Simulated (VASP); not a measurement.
# Bi2SO2: what moves the LDA gap besides the functional

Aim: test what besides the functional moves the gap of Bi2SO2. The starting structure is a computed structure from the Materials Project. The atoms were first relaxed with LDA in that cell, in a run that isn't shown, and the relaxed structure is the one below.

Main program and level: VASP 6.6.1; Kohn-Sham DFT with plane waves and PAW; LDA.

## 1. The structure

It takes space group Pnnm (No. 58, orthorhombic). The conventional cell has a = 3.877 Å, b = 11.964 Å, c = 3.843 Å, α = 90.00°, β = 90.00°, γ = 90.00°. Nearest to Bi lie 4 O at 2.24 to 2.38 Å and 2 S at 3.05 Å. S has 4 Bi at 3.05 Å nearest. Nearest to O lie 4 Bi at 2.24 to 2.38 Å. Farther neighbours and most contacts between anions are not listed.

## 2. Reference bands

File INCAR:

```
SYSTEM = Bi2SO2
PREC = Accurate
ENCUT = 460
EDIFF = 1E-06
NELM = 100
ISMEAR = 0
SIGMA = 0.03
LREAL = .FALSE.
ALGO = Normal
GGA = CA
NBANDS = 73
LORBIT = 11
LWAVE = .FALSE.
LCHARG = .FALSE.
KPAR = 8
NCORE = 2
LASPH = .TRUE.
```

File POSCAR:

```
Bi2SO2
1.0
    3.8772959500      0.0000000000      0.0000000000
    0.0000000000     11.9636884400      0.0000000000
    0.0000000000      0.0000000000      3.8426028900
Bi S O
4 2 4
Direct
    0.0808930746      0.3560691186      0.0000000000
    0.9191069254      0.6439308814      0.0000000000
    0.5808930746      0.1439308814      0.5000000000
    0.4191069254      0.8560691186      0.5000000000
    0.5000000000      0.5000000000      0.5000000000
    0.0000000000      0.0000000000      0.0000000000
    0.0590215159      0.2491246133      0.5000000000
    0.9409784841      0.7508753867      0.5000000000
    0.5590215159      0.2508753867      0.0000000000
    0.4409784841      0.7491246133      0.0000000000
```

File KPOINTS:

```
Automatic mesh
0
Gamma
6 2 6
0 0 0
```

File KPOINTS_OPT:

```
Line mode
8
Line-mode
Reciprocal
  0.00000000   0.00000000   0.00000000 GAMMA
  0.00000000   0.00000000   0.50000000 X

  0.00000000   0.00000000   0.50000000 X
  0.50000000   0.00000000   0.50000000 S

  0.50000000   0.00000000   0.50000000 S
  0.50000000   0.00000000   0.00000000 Y

  0.50000000   0.00000000   0.00000000 Y
  0.00000000   0.00000000   0.00000000 GAMMA

  0.00000000   0.00000000   0.00000000 GAMMA
  0.00000000   0.50000000   0.00000000 Z

  0.00000000   0.50000000   0.00000000 Z
  0.00000000   0.50000000   0.50000000 U

  0.00000000   0.50000000   0.50000000 U
  0.50000000   0.50000000   0.50000000 R

  0.50000000   0.50000000   0.50000000 R
  0.50000000   0.50000000   0.00000000 T

  0.50000000   0.50000000   0.00000000 T
  0.00000000   0.50000000   0.00000000 Z

  0.50000000   0.00000000   0.00000000 Y
  0.50000000   0.50000000   0.00000000 T

  0.00000000   0.50000000   0.50000000 U
  0.00000000   0.00000000   0.50000000 X

  0.50000000   0.00000000   0.50000000 S
  0.50000000   0.50000000   0.50000000 R
```

PAW data sets: Bi_d, S and O (LDA family, release 64).

Run with:

```console
mpirun -np 16 vasp_std
```

The program printed:

```text
[banner, memory and clock lines left out]
running   16 mpi-ranks, on    1 nodes
 distrk:  each k-point on    2 cores,    8 groups
 distr:  one band on    2 cores,    1 groups

 POSCAR found type information on POSCAR BiS O
 POSCAR found :  3 types and      10 ions
 LDA part: xc-table for (Slater(with rela. corr.)+CA(PZ))
 , standard interpolation
 POSCAR, INCAR and KPOINTS ok, starting setup
 FFT: planning ... GRIDC
 FFT: planning ... GRID_SOFT
 FFT: planning ... GRID
 WAVECAR not read
 entering main loop
       N       E                     dE             d eps       ncg     rms          rms(c)
DAV:   1     0.117908036956E+04    0.11791E+04   -0.41262E+04  4728   0.146E+03
DAV:   2     0.137591780695E+03   -0.10415E+04   -0.96600E+03  4816   0.447E+02
DAV:   3    -0.562700834541E+02   -0.19386E+03   -0.18280E+03  5342   0.189E+02
DAV:   4    -0.687471432285E+02   -0.12477E+02   -0.12315E+02  5472   0.496E+01
DAV:   5    -0.692150400296E+02   -0.46790E+00   -0.46757E+00  6016   0.975E+00    0.169E+01
DAV:   6    -0.609994072523E+02    0.82156E+01   -0.20399E+01  6702   0.378E+01    0.723E+00
DAV:   7    -0.607564348763E+02    0.24297E+00   -0.48480E+00  5351   0.876E+00    0.418E+00
DAV:   8    -0.606986240422E+02    0.57811E-01   -0.71588E-01  5431   0.303E+00    0.221E+00
DAV:   9    -0.606721030499E+02    0.26521E-01   -0.42295E-02  6160   0.134E+00    0.290E-01
DAV:  10    -0.606707480358E+02    0.13550E-02   -0.10400E-02  5735   0.602E-01    0.129E-01
DAV:  11    -0.606708606871E+02   -0.11265E-03   -0.14632E-03  6632   0.143E-01    0.508E-02
DAV:  12    -0.606708620110E+02   -0.13240E-05   -0.88220E-05  5727   0.522E-02    0.149E-02
DAV:  13    -0.606708620590E+02   -0.47945E-07   -0.12463E-05  5848   0.156E-02    0.124E-02
DAV:  14    -0.606708620454E+02    0.13601E-07   -0.11022E-06  3343   0.448E-03
   1 F= -.60670862E+02 E0= -.60670862E+02  d E =-.177565E-31
 Start KPOINTS_OPT (optional k-point list driver)
k-point batch [1-32\96]
       N       E                     dE             ncg
DAV:   1     0.183878386852E+05   -0.43826E+05     4704
DAV:   2    -0.142089104601E+05   -0.32597E+05     4744
DAV:   3    -0.201926784925E+05   -0.59838E+04     5408
DAV:   4    -0.205847976443E+05   -0.39212E+03     5496
DAV:   5    -0.205988811460E+05   -0.14084E+02     5911
DAV:   6    -0.205994298580E+05   -0.54871E+00     6520
DAV:   7    -0.205994427487E+05   -0.12891E-01     6456
DAV:   8    -0.205994430148E+05   -0.26607E-03     6672
DAV:   9    -0.205994430191E+05   -0.42801E-05     4184
DAV:  10    -0.205994430196E+05   -0.56499E-06     3296
[...]
k-point batch [65-96\96]
       N       E                     dE             ncg
DAV:   1     0.182023734654E+05   -0.55575E+05     4680
DAV:   2    -0.142458700700E+05   -0.32448E+05     4744
DAV:   3    -0.202277651201E+05   -0.59819E+04     5383
DAV:   4    -0.206196109123E+05   -0.39185E+03     5456
DAV:   5    -0.206337692758E+05   -0.14158E+02     5880
DAV:   6    -0.206343266256E+05   -0.55735E+00     6582
DAV:   7    -0.206343412312E+05   -0.14606E-01     6480
DAV:   8    -0.206343414638E+05   -0.23260E-03     6672
DAV:   9    -0.206343414687E+05   -0.48173E-05     4208
DAV:  10    -0.206343414693E+05   -0.60440E-06     3320
```

It took 2.4 min on 16 MPI ranks of AMD EPYC 7R43, shared host; peak memory 5.5 GiB.

Lines that name or quote the potential files are left out of all logs, and their timing lines are given in words.

OUTCAR, selected parts (step 2):

```text
ion  position               nearest neighbor table
   1  0.081  0.356  0.000-   9 2.24   7 2.31   7 2.31   9 2.38   5 3.05   5 3.05   2 3.50   3 3.73
                             3 3.73   3 3.73   3 3.73
   2  0.919  0.644  0.000-  10 2.24   8 2.31   8 2.31  10 2.38   5 3.05   5 3.05   1 3.50   4 3.73
                             4 3.73   4 3.73   4 3.73
   3  0.581  0.144  0.500-   7 2.24   9 2.31   9 2.31   7 2.38   6 3.05   6 3.05   4 3.50   1 3.73
                             1 3.73   1 3.73   1 3.73
   4  0.419  0.856  0.500-   8 2.24  10 2.31  10 2.31   8 2.38   6 3.05   6 3.05   3 3.50   2 3.73
                             2 3.73   2 3.73   2 3.73
   5  0.500  0.500  0.500-   1 3.05   2 3.05   1 3.05   2 3.05
   6  0.000  0.000  0.000-   3 3.05   4 3.05   3 3.05   4 3.05
   7  0.059  0.249  0.500-   3 2.24   1 2.31   1 2.31   3 2.38
   8  0.941  0.751  0.500-   4 2.24   2 2.31   2 2.31   4 2.38
   9  0.559  0.251  0.000-   1 2.24   3 2.31   3 2.31   1 2.38
  10  0.441  0.749  0.000-   2 2.24   4 2.31   4 2.31   2 2.38

  LATTYP: Found a simple orthorhombic cell.
 ALAT       =     3.8426028900
 B/A-ratio  =     1.0090285312
 C/A-ratio  =     3.1134334675

 Subroutine GETGRP returns: Found  8 space group operations
 (whereof  4 operations were pure point group operations)

The static configuration has the point symmetry C_2h.
 The point group associated with its full space group is D_2h.

 Found     32 irreducible k-points:

   k-points           NKPTS =     32   k-points in BZ     NKDIM =     32   number of bands    NBANDS=     73

   dimension x,y,z NGX =    28 NGY =   84 NGZ =   28
   dimension x,y,z NGXF=    56 NGYF=  168 NGZF=   56

   ENCUT  =  460.0 eV  33.81 Ry    5.81 a.u.   6.78 20.92  6.72*2*pi/ulx,y,z

   NELECT =      96.0000    total number of electrons

 k-points in reciprocal lattice and weights: Automatic mesh
   0.00000000  0.00000000  0.00000000       0.014
   0.16666667  0.00000000  0.00000000       0.028
   0.33333333  0.00000000  0.00000000       0.028
   0.50000000  0.00000000  0.00000000       0.014
   0.00000000  0.50000000  0.00000000       0.014
   0.16666667  0.50000000  0.00000000       0.028
   0.33333333  0.50000000  0.00000000       0.028
   0.50000000  0.50000000  0.00000000       0.014
   0.00000000  0.00000000  0.16666667       0.028
[...]
0.33333333  0.50000000  0.50000000       0.028
   0.50000000  0.50000000  0.50000000       0.014

 average (electrostatic) potential at core
       1-104.1917       2-104.1917       3-104.1917       4-104.1917       5 -83.8410
       6 -83.8410       7 -69.4548       8 -69.4548       9 -69.4548      10 -69.4548

 E-fermi :   6.6711

 k-point     1 :       0.0000    0.0000    0.0000
  band No.  band energies     occupation
    ...
     44       5.4832      2.00000
     45       5.5022      2.00000
     46       5.8383      2.00000
     47       6.0148      2.00000
     48       6.0923      2.00000
     49       7.1875      0.00000
     50       7.8109      0.00000
     51       9.6496      0.00000
     52       9.7362      0.00000
     53      10.0718      0.00000
    ...

 k-point     2 :       0.1667    0.0000    0.0000
  band No.  band energies     occupation
    ...
     44       5.6098      2.00000
     45       5.7315      2.00000
     46       5.9254      2.00000
     47       5.9317      2.00000
     48       5.9615      2.00000
     49       8.3208      0.00000
     50       8.6043      0.00000
     51       9.6170      0.00000
     52       9.9626      0.00000
     53      10.3123      0.00000
    ...

 k-point     3 :       0.3333    0.0000    0.0000
  band No.  band energies     occupation
    ...
     44       5.6740      2.00000
     45       5.9647      2.00000
     46       6.1076      2.00000
     47       6.1421      2.00000
     48       6.2734      2.00000
     49       9.4635      0.00000
     50       9.5080      0.00000
     51       9.8327      0.00000
     52      10.2541      0.00000
     53      10.3727      0.00000
    ...

  Total       -4.4496160     -4.1323767     -4.4905543      0.0000000      0.0000000      0.0000000
  in kB      -39.9957241    -37.1441933    -40.3637014      0.0000000      0.0000000      0.0000000
  external PRESSURE =     -39.1678729 kB  Pullay stress =       0.0000000 kB

  energy-cutoff  :      460.00
  volume of cell :      178.25
      direct lattice vectors                 reciprocal lattice vectors
     3.877295950  0.000000000  0.000000000     0.257911703  0.000000000  0.000000000
     0.000000000 11.963688440  0.000000000     0.000000000  0.083586262  0.000000000
     0.000000000  0.000000000  3.842602890     0.000000000  0.000000000  0.260240266

 POSITION                                       TOTAL-FORCE (eV/Angst)
 -----------------------------------------------------------------------------------
      0.31365      4.25990      0.00000         0.015423      0.000247     -0.000000
      3.56365      7.70379      0.00000        -0.015423     -0.000247     -0.000000
      2.25229      1.72194      1.92130         0.015423     -0.000247     -0.000000
      1.62500     10.24174      1.92130        -0.015423      0.000247     -0.000000
      1.93865      5.98184      1.92130         0.000000     -0.000000     -0.000000
      0.00000      0.00000      0.00000         0.000000     -0.000000     -0.000000
      0.22884      2.98045      1.92130         0.004811      0.003137      0.000000
      3.64845      8.98324      1.92130        -0.004811     -0.003137      0.000000
      2.16749      3.00139      0.00000         0.004811     -0.003137     -0.000000
      1.70980      8.96229      0.00000        -0.004811      0.003137      0.000000
 -----------------------------------------------------------------------------------
    total drift:                               -0.000000      0.000000     -0.000000

  FREE ENERGIE OF THE ION-ELECTRON SYSTEM (eV)
  ---------------------------------------------------
  free  energy   TOTEN  =       -60.6708620454 eV

  energy  without entropy=      -60.6708620454  energy(sigma->0) =      -60.67086205

 total charge
# of ion       s       p       d       tot
------------------------------------------
    1        1.632   0.910  10.016  12.558
    2        1.632   0.910  10.016  12.558
    3        1.632   0.910  10.016  12.558
    4        1.632   0.910  10.016  12.558
    5        1.343   2.322   0.000   3.665
    6        1.343   2.322   0.000   3.665
    7        1.576   3.398   0.000   4.974
    8        1.576   3.398   0.000   4.974
    9        1.576   3.398   0.000   4.974
   10        1.576   3.398   0.000   4.974
--------------------------------------------------
tot         15.518  21.877  40.066  77.460

[... 3 further parts left out ...]
```

Spin-orbit coupling is off here; with elements this heavy it can split and shift levels by tenths of an eV, and by up to about 1 eV where a band edge is a 6p state. At this level the cell is under a tension of 3.9 GPa, so at these settings it is away from equilibrium.

The reference gap is 0.760 eV.

## 3. Bands with cell and atoms relaxed by LDA

Against step 2 the input has another starting structure. The cell comes from a relaxation at this level, not shown (169.50 Å³).

INCAR is that of step 2.

File POSCAR:

```
Bi2SO2
1.0
    3.7902450295      0.0000000000      0.0000000000
    0.0000000000     11.7993535573      0.0000000000
    0.0000000000      0.0000000000      3.7900450113
Bi S O
4 2 4
Direct
    0.0073785433      0.3582764999      0.0000000000
    0.9926214567      0.6417235001      0.0000000000
    0.5073785433      0.1417235001      0.5000000000
    0.4926214567      0.8582764999      0.5000000000
    0.5000000000      0.5000000000      0.5000000000
    0.0000000000      0.0000000000      0.0000000000
    0.0056353525      0.2500176240      0.5000000000
    0.9943646475      0.7499823760      0.5000000000
    0.5056353525      0.2499823760      0.0000000000
    0.4943646475      0.7500176240      0.0000000000
```

KPOINTS is that of step 2.

File KPOINTS_OPT:

```
Line mode
8
Line-mode
Reciprocal
  0.00000000   0.00000000   0.00000000 GAMMA
  0.50000000   0.00000000   0.00000000 X

  0.50000000   0.00000000   0.00000000 X
  0.50000000   0.00000000   0.50000000 M

  0.50000000   0.00000000   0.50000000 M
  0.00000000   0.00000000   0.00000000 GAMMA

  0.00000000   0.00000000   0.00000000 GAMMA
  0.00000000   0.50000000   0.00000000 Z

  0.00000000   0.50000000   0.00000000 Z
  0.50000000   0.50000000   0.00000000 R

  0.50000000   0.50000000   0.00000000 R
  0.50000000   0.50000000   0.50000000 A

  0.50000000   0.50000000   0.50000000 A
  0.00000000   0.50000000   0.00000000 Z

  0.50000000   0.00000000   0.00000000 X
  0.50000000   0.50000000   0.00000000 R

  0.50000000   0.00000000   0.50000000 M
  0.50000000   0.50000000   0.50000000 A
```

Run with:

```console
mpirun -np 16 vasp_std
```

The program printed:

```text
[... set-up lines as in an earlier step ...]
 entering main loop
       N       E                     dE             d eps       ncg     rms          rms(c)
DAV:   1     0.119078670593E+04    0.11908E+04   -0.41378E+04  4720   0.148E+03
DAV:   2     0.139937665440E+03   -0.10508E+04   -0.97553E+03  4768   0.453E+02
DAV:   3    -0.560626021112E+02   -0.19600E+03   -0.18512E+03  5369   0.191E+02
DAV:   4    -0.686743375731E+02   -0.12612E+02   -0.12450E+02  5496   0.502E+01
[...]
DAV:  12    -0.607686496273E+02   -0.46378E-05   -0.97372E-05  5715   0.516E-02    0.142E-02
DAV:  13    -0.607686485609E+02    0.10664E-05   -0.13314E-05  5430   0.140E-02    0.115E-02
DAV:  14    -0.607686485954E+02   -0.34539E-07   -0.49486E-07  3147   0.320E-03
   1 F= -.60768649E+02 E0= -.60768649E+02  d E =-.118432E-21
 Start KPOINTS_OPT (optional k-point list driver)
k-point batch [1-32\72]
       N       E                     dE             ncg
DAV:   1     0.207965250138E+05   -0.26112E+05     4728
DAV:   2    -0.121175003254E+05   -0.32914E+05     4696
DAV:   3    -0.182823993414E+05   -0.61649E+04     5357
DAV:   4    -0.186928255126E+05   -0.41043E+03     5479
[...]
DAV:   8    -0.187080721225E+05   -0.28077E-03     6546
DAV:   9    -0.187080721277E+05   -0.51319E-05     4199
DAV:  10    -0.187080721283E+05   -0.60294E-06     3383
[...]
k-point batch [65-72\72]
       N       E                     dE             ncg
DAV:   1     0.617080816861E+05   -0.21459E+05     1184
DAV:   2     0.534940854928E+05   -0.82140E+04     1208
DAV:   3     0.520684033018E+05   -0.14257E+04     1404
DAV:   4     0.519860591814E+05   -0.82344E+02     1343
[...]
DAV:   8     0.519828710067E+05   -0.47333E-04     1608
DAV:   9     0.519828710053E+05   -0.13883E-05     1072
DAV:  10     0.519828710052E+05   -0.14534E-06      832
```

Wall time 2 min (16 MPI ranks); peak memory 5.1 GiB.

OUTCAR, selected parts (step 3):

```text
  Total       -0.2826335     -0.2659516     -0.2725061      0.0000000      0.0000000      0.0000000
  in kB       -2.6715568     -2.5138727     -2.5758284      0.0000000      0.0000000      0.0000000
  external PRESSURE =      -2.5870859 kB  Pullay stress =       0.0000000 kB

 POSITION                                       TOTAL-FORCE (eV/Angst)
 -----------------------------------------------------------------------------------
      0.02797      4.22743      0.00000         0.000979      0.002930      0.000000
      3.76228      7.57192      0.00000        -0.000979     -0.002930     -0.000000
      1.92309      1.67225      1.89502         0.000979     -0.002930      0.000000
      1.86716     10.12711      1.89502        -0.000979      0.002930     -0.000000
      1.89512      5.89968      1.89502         0.000000      0.000000      0.000000
      0.00000      0.00000      0.00000         0.000000      0.000000      0.000000
      0.02136      2.95005      1.89502        -0.003740     -0.002473      0.000000
      3.76889      8.84931      1.89502         0.003740      0.002473     -0.000000
      1.91648      2.94963      0.00000        -0.003740      0.002473      0.000000
      1.87376      8.84972      0.00000         0.003740     -0.002473      0.000000
 -----------------------------------------------------------------------------------
    total drift:                                0.000000      0.000000      0.000000

  FREE ENERGIE OF THE ION-ELECTRON SYSTEM (eV)
  ---------------------------------------------------
  free  energy   TOTEN  =       -60.7686485954 eV

  energy  without entropy=      -60.7686485954  energy(sigma->0) =      -60.76864860

[... 1 part as in an earlier step ...]

[... 2 further parts left out ...]
[key lines of the parts left out:]
E-fermi :   7.3071
```

With cell and atoms relaxed by LDA the gap is 0.757 eV, -0.002 eV from the reference.

(Continued in part 2 of 2.)

[Lines on the potential files, build, host, timing and source positions are cut from VASP's logs without a mark.]

[Logs are printed without paths, hosts, clocks, repeated set-up lines and the standing remarks that a program may print on its own settings, such as how far it seeks lower states.]

[Hosts, paths, dates, database ids (printed as entryN), source tags and the programs' standing remarks are cut or masked in the printed files.]
